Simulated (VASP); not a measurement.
# Which native defect does GaS form most easily?, part 7 of 17

Aim: formation energies of the vacancies and antisites of GaS, in the two limits of its composition. The start is a cell from a database of measured crystal structures.

VASP 6.6.1, plane waves and PAW; the level of theory is named at each step.

So far. Step 7 (Relaxing the atoms): The run ended after 5 ionic steps, 0.018 eV below its first step, once the forces on the free atoms met EDIFFG = -0.03. Step 7 (Relaxing the atoms): Energy at zero smearing: -32.88742 eV.

### 8. The defect cell, 31 atoms, charge 0, defect Ga vacancy

This step: PBE, spin-polarised, with small moments to start from; plane waves and PAW (Ga, S) (VASP 6.6.1).

System of this step: Ga15S16. The cell holds 31 atoms: 15 Ga and 16 S. Cell: a = 7.286 Å, b = 7.286 Å, c = 17.038 Å, α = 90.0°, β = 90.0°, γ = 120.0°. It derives from GaS. Nearest the centre at fractional (0.333, 0.167, 0.823): S20 at 2.33 Å, S22 at 2.36 Å, S21 at 2.42 Å, Ga8 at 2.47 Å, Ga2 at 3.64 Å, Ga1 at 3.64 Å, Ga3 at 3.64 Å, S28 at 4.14 Å.

Atoms within 3.3 Å of the defect's centre start slightly displaced, with symmetry off, so that a distortion can develop. The atoms relax at the host's fixed cell.

Contents of INCAR:

```
SYSTEM = Ga15S16
PREC = Normal
ENCUT = 300
EDIFF = 1E-05
NELM = 120
ISMEAR = 0
SIGMA = 0.05
LREAL = Auto
ALGO = Fast
GGA = PE
ISPIN = 2
MAGMOM = 0 0 0 0 0 0 0 0.6 0 0 0 0 0 0 0 0 0 0 0 0.6 0.6 0.6 0 0 0 0 0 0 0 0 0
LORBIT = 11
LWAVE = True
LCHARG = .TRUE.
NCORE = 8
IBRION = 2
NSW = 50
ISIF = 2
EDIFFG = -0.03
POTIM = 0.4
MAXMIX = 40
ISYM = 0
```

Contents of POSCAR:

```
Ga15S16
1.0
    7.2862163590      0.0000000000      0.0000000000
   -3.6431081796      6.3100484646      0.0000000000
    0.0000000000      0.0000000000     17.0378239567
Ga S
15 16
Direct
    0.3333333300      0.6666666700      0.8226865200
    0.8333333300      0.1666666700      0.8226865200
    0.8333333300      0.6666666700      0.8226865200
    0.1666666700      0.3333333300      0.3226865200
    0.1666666700      0.8333333300      0.3226865200
    0.6666666700      0.3333333300      0.3226865200
    0.6666666700      0.8333333300      0.3226865200
    0.3373782900      0.1635041200      0.6779324100
    0.3333333300      0.6666666700      0.6773134800
    0.8333333300      0.1666666700      0.6773134800
    0.8333333300      0.6666666700      0.6773134800
    0.1666666700      0.3333333300      0.1773134800
    0.1666666700      0.8333333300      0.1773134800
    0.6666666700      0.3333333300      0.1773134800
    0.6666666700      0.8333333300      0.1773134800
    0.3333333300      0.1666666700      0.3866971200
    0.3333333300      0.6666666700      0.3866971200
    0.8333333300      0.1666666700      0.3866971200
    0.8333333300      0.6666666700      0.3866971200
    0.1667176900      0.3277036600      0.8855320000
    0.1620889000      0.8277717200      0.8897597800
    0.6654068400      0.3348973600      0.8862418300
    0.6666666700      0.8333333300      0.8866971200
    0.3333333300      0.1666666700      0.1133028800
    0.3333333300      0.6666666700      0.1133028800
    0.8333333300      0.1666666700      0.1133028800
    0.8333333300      0.6666666700      0.1133028800
    0.1666666700      0.3333333300      0.6133028800
    0.1666666700      0.8333333300      0.6133028800
    0.6666666700      0.3333333300      0.6133028800
    0.6666666700      0.8333333300      0.6133028800
```

Contents of KPOINTS:

```
Automatic mesh
0
Gamma
2 2 1
0 0 0
```

The projector-augmented-wave data sets are Ga and S (PBE family, release 64).

Started as:

```
mpirun -np 8 vasp_std
```

Output:

```text
[banner, memory and clock lines left out]
running    8 mpi-ranks, on    1 nodes
[...]
[... a notice as in an earlier step ...]

 LDA part: xc-table for (Slater+PW92), standard interpolation
 POSCAR, INCAR and KPOINTS ok, starting setup
[...]
entering main loop
       N       E                     dE             d eps       ncg     rms          rms(c)
DAV:   1     0.600037335283E+03    0.60004E+03   -0.40492E+04  1416   0.860E+02
DAV:   2    -0.606568338489E+02   -0.66069E+03   -0.63680E+03  1739   0.188E+02
DAV:   3    -0.127835481656E+03   -0.67179E+02   -0.66293E+02  1632   0.650E+01
DAV:   4    -0.130360822522E+03   -0.25253E+01   -0.25057E+01  1808   0.133E+01
[...]
RMM:  15    -0.125812213472E+03   -0.43994E-04   -0.17451E-04  1372   0.314E-02    0.252E-02
RMM:  16    -0.125812248443E+03   -0.34971E-04   -0.73818E-05  1236   0.208E-02    0.161E-02
RMM:  17    -0.125812254807E+03   -0.63642E-05   -0.16004E-05   852   0.103E-02
   1 F= -.12581225E+03 E0= -.12580936E+03  d E =-.125812E+03  mag=     1.4089
[... from here on, the cycles between the ionic steps are left out ...]
   2 F= -.12593770E+03 E0= -.12593192E+03  d E =-.125447E+00  mag=     1.1899
   5 F= -.12611012E+03 E0= -.12610545E+03  d E =-.738817E-01  mag=     1.0013
   9 F= -.12621658E+03 E0= -.12620722E+03  d E =-.555530E-01  mag=     1.0076
  13 F= -.12637501E+03 E0= -.12636570E+03  d E =-.297350E-01  mag=     0.9949
  17 F= -.12644682E+03 E0= -.12644101E+03  d E =-.468434E-01  mag=     1.0005
  21 F= -.12646532E+03 E0= -.12645924E+03  d E =-.723312E-02  mag=     1.0000
  25 F= -.12647209E+03 E0= -.12646682E+03  d E =-.145441E-02  mag=     0.9986
  29 F= -.12647494E+03 E0= -.12646903E+03  d E =-.112304E-02  mag=     1.0001
  33 F= -.12647746E+03 E0= -.12647014E+03  d E =-.903651E-03  mag=     0.9995
  37 F= -.12648368E+03 E0= -.12647577E+03  d E =-.582022E-02  mag=     0.9987
  41 F= -.12648513E+03 E0= -.12647935E+03  d E =-.492899E-03  mag=     0.9999
  45 F= -.12648736E+03 E0= -.12648250E+03  d E =-.113645E-02  mag=     0.9998
  49 F= -.12649715E+03 E0= -.12649233E+03  d E =-.109252E-01  mag=     0.9995
  50 F= -.12649864E+03 E0= -.12649383E+03  d E =-.148951E-02  mag=     0.9993
[...]
trial-energy change:   -0.001490  1 .order   -0.001538   -0.001727   -0.001350
 step:   2.1997(harm=  2.5180)  dis= 0.01033  next Energy=  -126.501107 (dE=-0.395E-02)
 writing wavefunctions
```

Run time: 9 min. Hardware: 8 MPI ranks of Intel Xeon Platinum 8259CL at 2.50GHz (Skylake/Cascade Lake), shared host; peak memory 1.2 GiB.

From OUTCAR (step 8):

```text
 spin component 1
 k-point     1 :       0.0000    0.0000    0.0000
  band No.  band energies     occupation
    ...
     67       0.1544      1.00000
     68       0.3793      1.00000
     69       0.9697      1.00000
     70       0.9764      1.00000
     71       1.0725      1.00000
     72       2.4070      0.00000
     73       2.8167      0.00000
     74       3.1571      0.00000
     75       3.3179      0.00000
     76       3.3195      0.00000
    ...

 k-point     2 :       0.5000   -0.0000    0.0000
  band No.  band energies     occupation
    ...
     67       0.6075      1.00000
     68       0.7052      1.00000
     69       0.7803      1.00000
     70       0.8243      1.00000
     71       1.0632      1.00000
     72       3.4800      0.00000
     73       3.5479      0.00000
     74       3.9387      0.00000
     75       4.0081      0.00000
     76       4.0288      0.00000
    ...

  Total        2.2903538      2.2932679     -0.0718667      0.0345664     -0.0227481     -0.0316062
  in kB        4.6845112      4.6904713     -0.1469906      0.0706994     -0.0465273     -0.0646448
  external PRESSURE =       3.0759973 kB  Pullay stress =       0.0000000 kB

 POSITION                                       TOTAL-FORCE (eV/Angst)
 -----------------------------------------------------------------------------------
     -0.05046      4.16208     14.19871        -0.005945     -0.023562     -0.029950
      5.46794      1.10219     14.19231         0.006453      0.020726     -0.019432
      3.70708      4.16361     14.20420        -0.015408     -0.021220     -0.042833
     -0.00556      2.11075      5.48429         0.005867     -0.004745      0.002996
     -1.82219      5.25895      5.48510         0.000344      0.002692     -0.003662
      3.64780      2.11092      5.48427        -0.007761     -0.005063      0.002027
      1.82078      5.26341      5.48239        -0.001062     -0.001774     -0.000022
      1.81893      1.05514     10.65883        -0.013803     -0.043350     -0.017491
      0.04371      4.23524     11.71183         0.022044      0.033901      0.054202
      5.46337      0.99457     11.70801        -0.015467     -0.048467      0.036680
      3.60015      4.23560     11.71378        -0.034739      0.021097      0.060901
      0.00001      2.10557      3.01018         0.000863      0.000119     -0.009442
     -1.82291      5.26308      3.01045         0.000483      0.001250     -0.007281
      3.64115      2.10582      3.01008        -0.002171     -0.000844     -0.010749
[...]
-----------------------------------------------------------------------------------
    total drift:                                0.011723     -0.012999      0.017811

  FREE ENERGIE OF THE ION-ELECTRON SYSTEM (eV)
  ---------------------------------------------------
  free  energy   TOTEN  =      -126.4986430416 eV

  energy  without entropy=     -126.4890130105  energy(sigma->0) =     -126.49382803

 magnetization (x)
# of ion       s       p       d       tot
------------------------------------------
    1       -0.003  -0.005   0.007  -0.001
    2       -0.003  -0.004   0.007  -0.000
    3       -0.003  -0.005   0.007  -0.002
    4       -0.000   0.000   0.000   0.000
    5       -0.000   0.000   0.000  -0.000
    6       -0.000   0.000   0.000   0.000
    7       -0.000  -0.000   0.000  -0.000
    8       -0.000  -0.001  -0.000  -0.001
    9        0.000   0.001  -0.000   0.001
   10        0.001   0.001  -0.000   0.002
   11       -0.000   0.000  -0.000   0.000
   12       -0.000   0.000   0.000   0.000
   13       -0.000   0.000   0.000   0.000
[...]
--------------------------------------------------
tot          0.009   0.614   0.020   0.644

[... 3 parts as in an earlier step ...]

[... 14 further parts left out ...]
[key lines of the parts left out:]
E-fermi :   1.2932
```

Relaxation path (22 of 50):

| step | energy less that of the first step (eV) | largest force (eV/Å) |
| --- | --- | --- |
| 1 | 0.0000 | 0.7341 |
| 3 | -0.1955 | 0.7620 |
| 6 | -0.3488 | 0.7261 |
| 8 | -0.4574 | 0.5768 |
| 10 | -0.4673 | 0.6287 |
| 13 | -0.5628 | 0.3251 |
| 15 | -0.6137 | 0.3174 |
| 17 | -0.6346 | 0.2079 |
| 20 | -0.6523 | 0.1099 |
| 22 | -0.6580 | 0.0865 |
| 24 | -0.6598 | 0.0593 |
| 27 | -0.6615 | 0.0617 |
| 29 | -0.6627 | 0.0420 |
| 31 | -0.6637 | 0.0442 |
| 34 | -0.6656 | 0.0892 |
| 36 | -0.6681 | 0.0795 |
| 38 | -0.6603 | 0.3423 |
| 41 | -0.6729 | 0.1827 |
| 43 | -0.6723 | 0.2371 |
| 45 | -0.6751 | 0.1912 |
| 48 | -0.6851 | 0.1809 |
| 50 | -0.6864 | 0.1380 |

The atoms that moved most (Å):

| atom | dx | dy | dz | length |
| --- | --- | --- | --- | --- |
| Ga8 | -0.044 | 0.023 | -0.892 | 0.893 |
| Ga3 | 0.064 | -0.043 | 0.187 | 0.203 |
| Ga1 | -0.050 | -0.045 | 0.182 | 0.194 |
| Ga2 | 0.003 | 0.051 | 0.176 | 0.183 |
| Ga11 | -0.043 | 0.029 | 0.174 | 0.181 |
| Ga9 | 0.044 | 0.029 | 0.172 | 0.180 |
| Ga10 | -0.001 | -0.057 | 0.168 | 0.178 |
| S28 | -0.099 | 0.058 | -0.025 | 0.118 |

The relaxed structure:

```xyz
31
Lattice="7.2862 0.0000 0.0000 -3.6431 6.3100 0.0000 0.0000 0.0000 17.0378" Properties=species:S:1:pos:R:3 pbc="T T T"
Ga   -0.0505    4.1621   14.1987
Ga    5.4679    1.1022   14.1923
Ga    3.7071    4.1636   14.2042
Ga   -0.0056    2.1108    5.4843
Ga   -1.8222    5.2589    5.4851
Ga    3.6478    2.1109    5.4843
Ga    1.8208    5.2634    5.4824
Ga    1.8189    1.0551   10.6588
Ga    0.0437    4.2352   11.7118
Ga    5.4634    0.9946   11.7080
Ga    3.6002    4.2356   11.7138
Ga    0.0000    2.1056    3.0102
Ga   -1.8229    5.2631    3.0104
Ga    3.6412    2.1058    3.0101
Ga    1.8203    5.2620    3.0094
S     1.8211    1.0574    6.5782
S     0.0002    4.2117    6.5786
S     5.4642    1.0546    6.5790
S     3.6417    4.2118    6.5782
S     0.0971    2.0333   15.0571
S    -1.8136    5.2855   15.1532
S     3.5771    2.0468   15.0959
S     1.8259    5.2473   15.1313
S     1.8205    1.0549    1.9273
S    -0.0017    4.2095    1.9298
S     5.4637    1.0552    1.9284
S     3.6421    4.2098    1.9293
S    -0.0994    2.1612   10.4241
S    -1.8230    5.1472   10.4183
S     3.7355    2.1603   10.4242
S     1.8208    5.2528   10.5266
```

The run used up its steps with a largest force of 0.14 eV/Å at its last finished step, so it is continued.

[end of part 7 of 17]

[Lines on the potential files, build, host, timing and source positions are cut from VASP's logs without a mark.]

[Logs are printed without paths, hosts, clocks, repeated set-up lines and the standing remarks that a program may print on its own settings, such as how far it seeks lower states.]

[Hosts, paths, dates, database ids (printed as entryN), source tags and the programs' standing remarks are cut or masked in the printed files.]

[In band tables of VASP the shares of atoms and orbitals are scaled to a sum of 1 inside the atoms' spheres.]

[Runs that stopped without an error message from VASP are left out.]
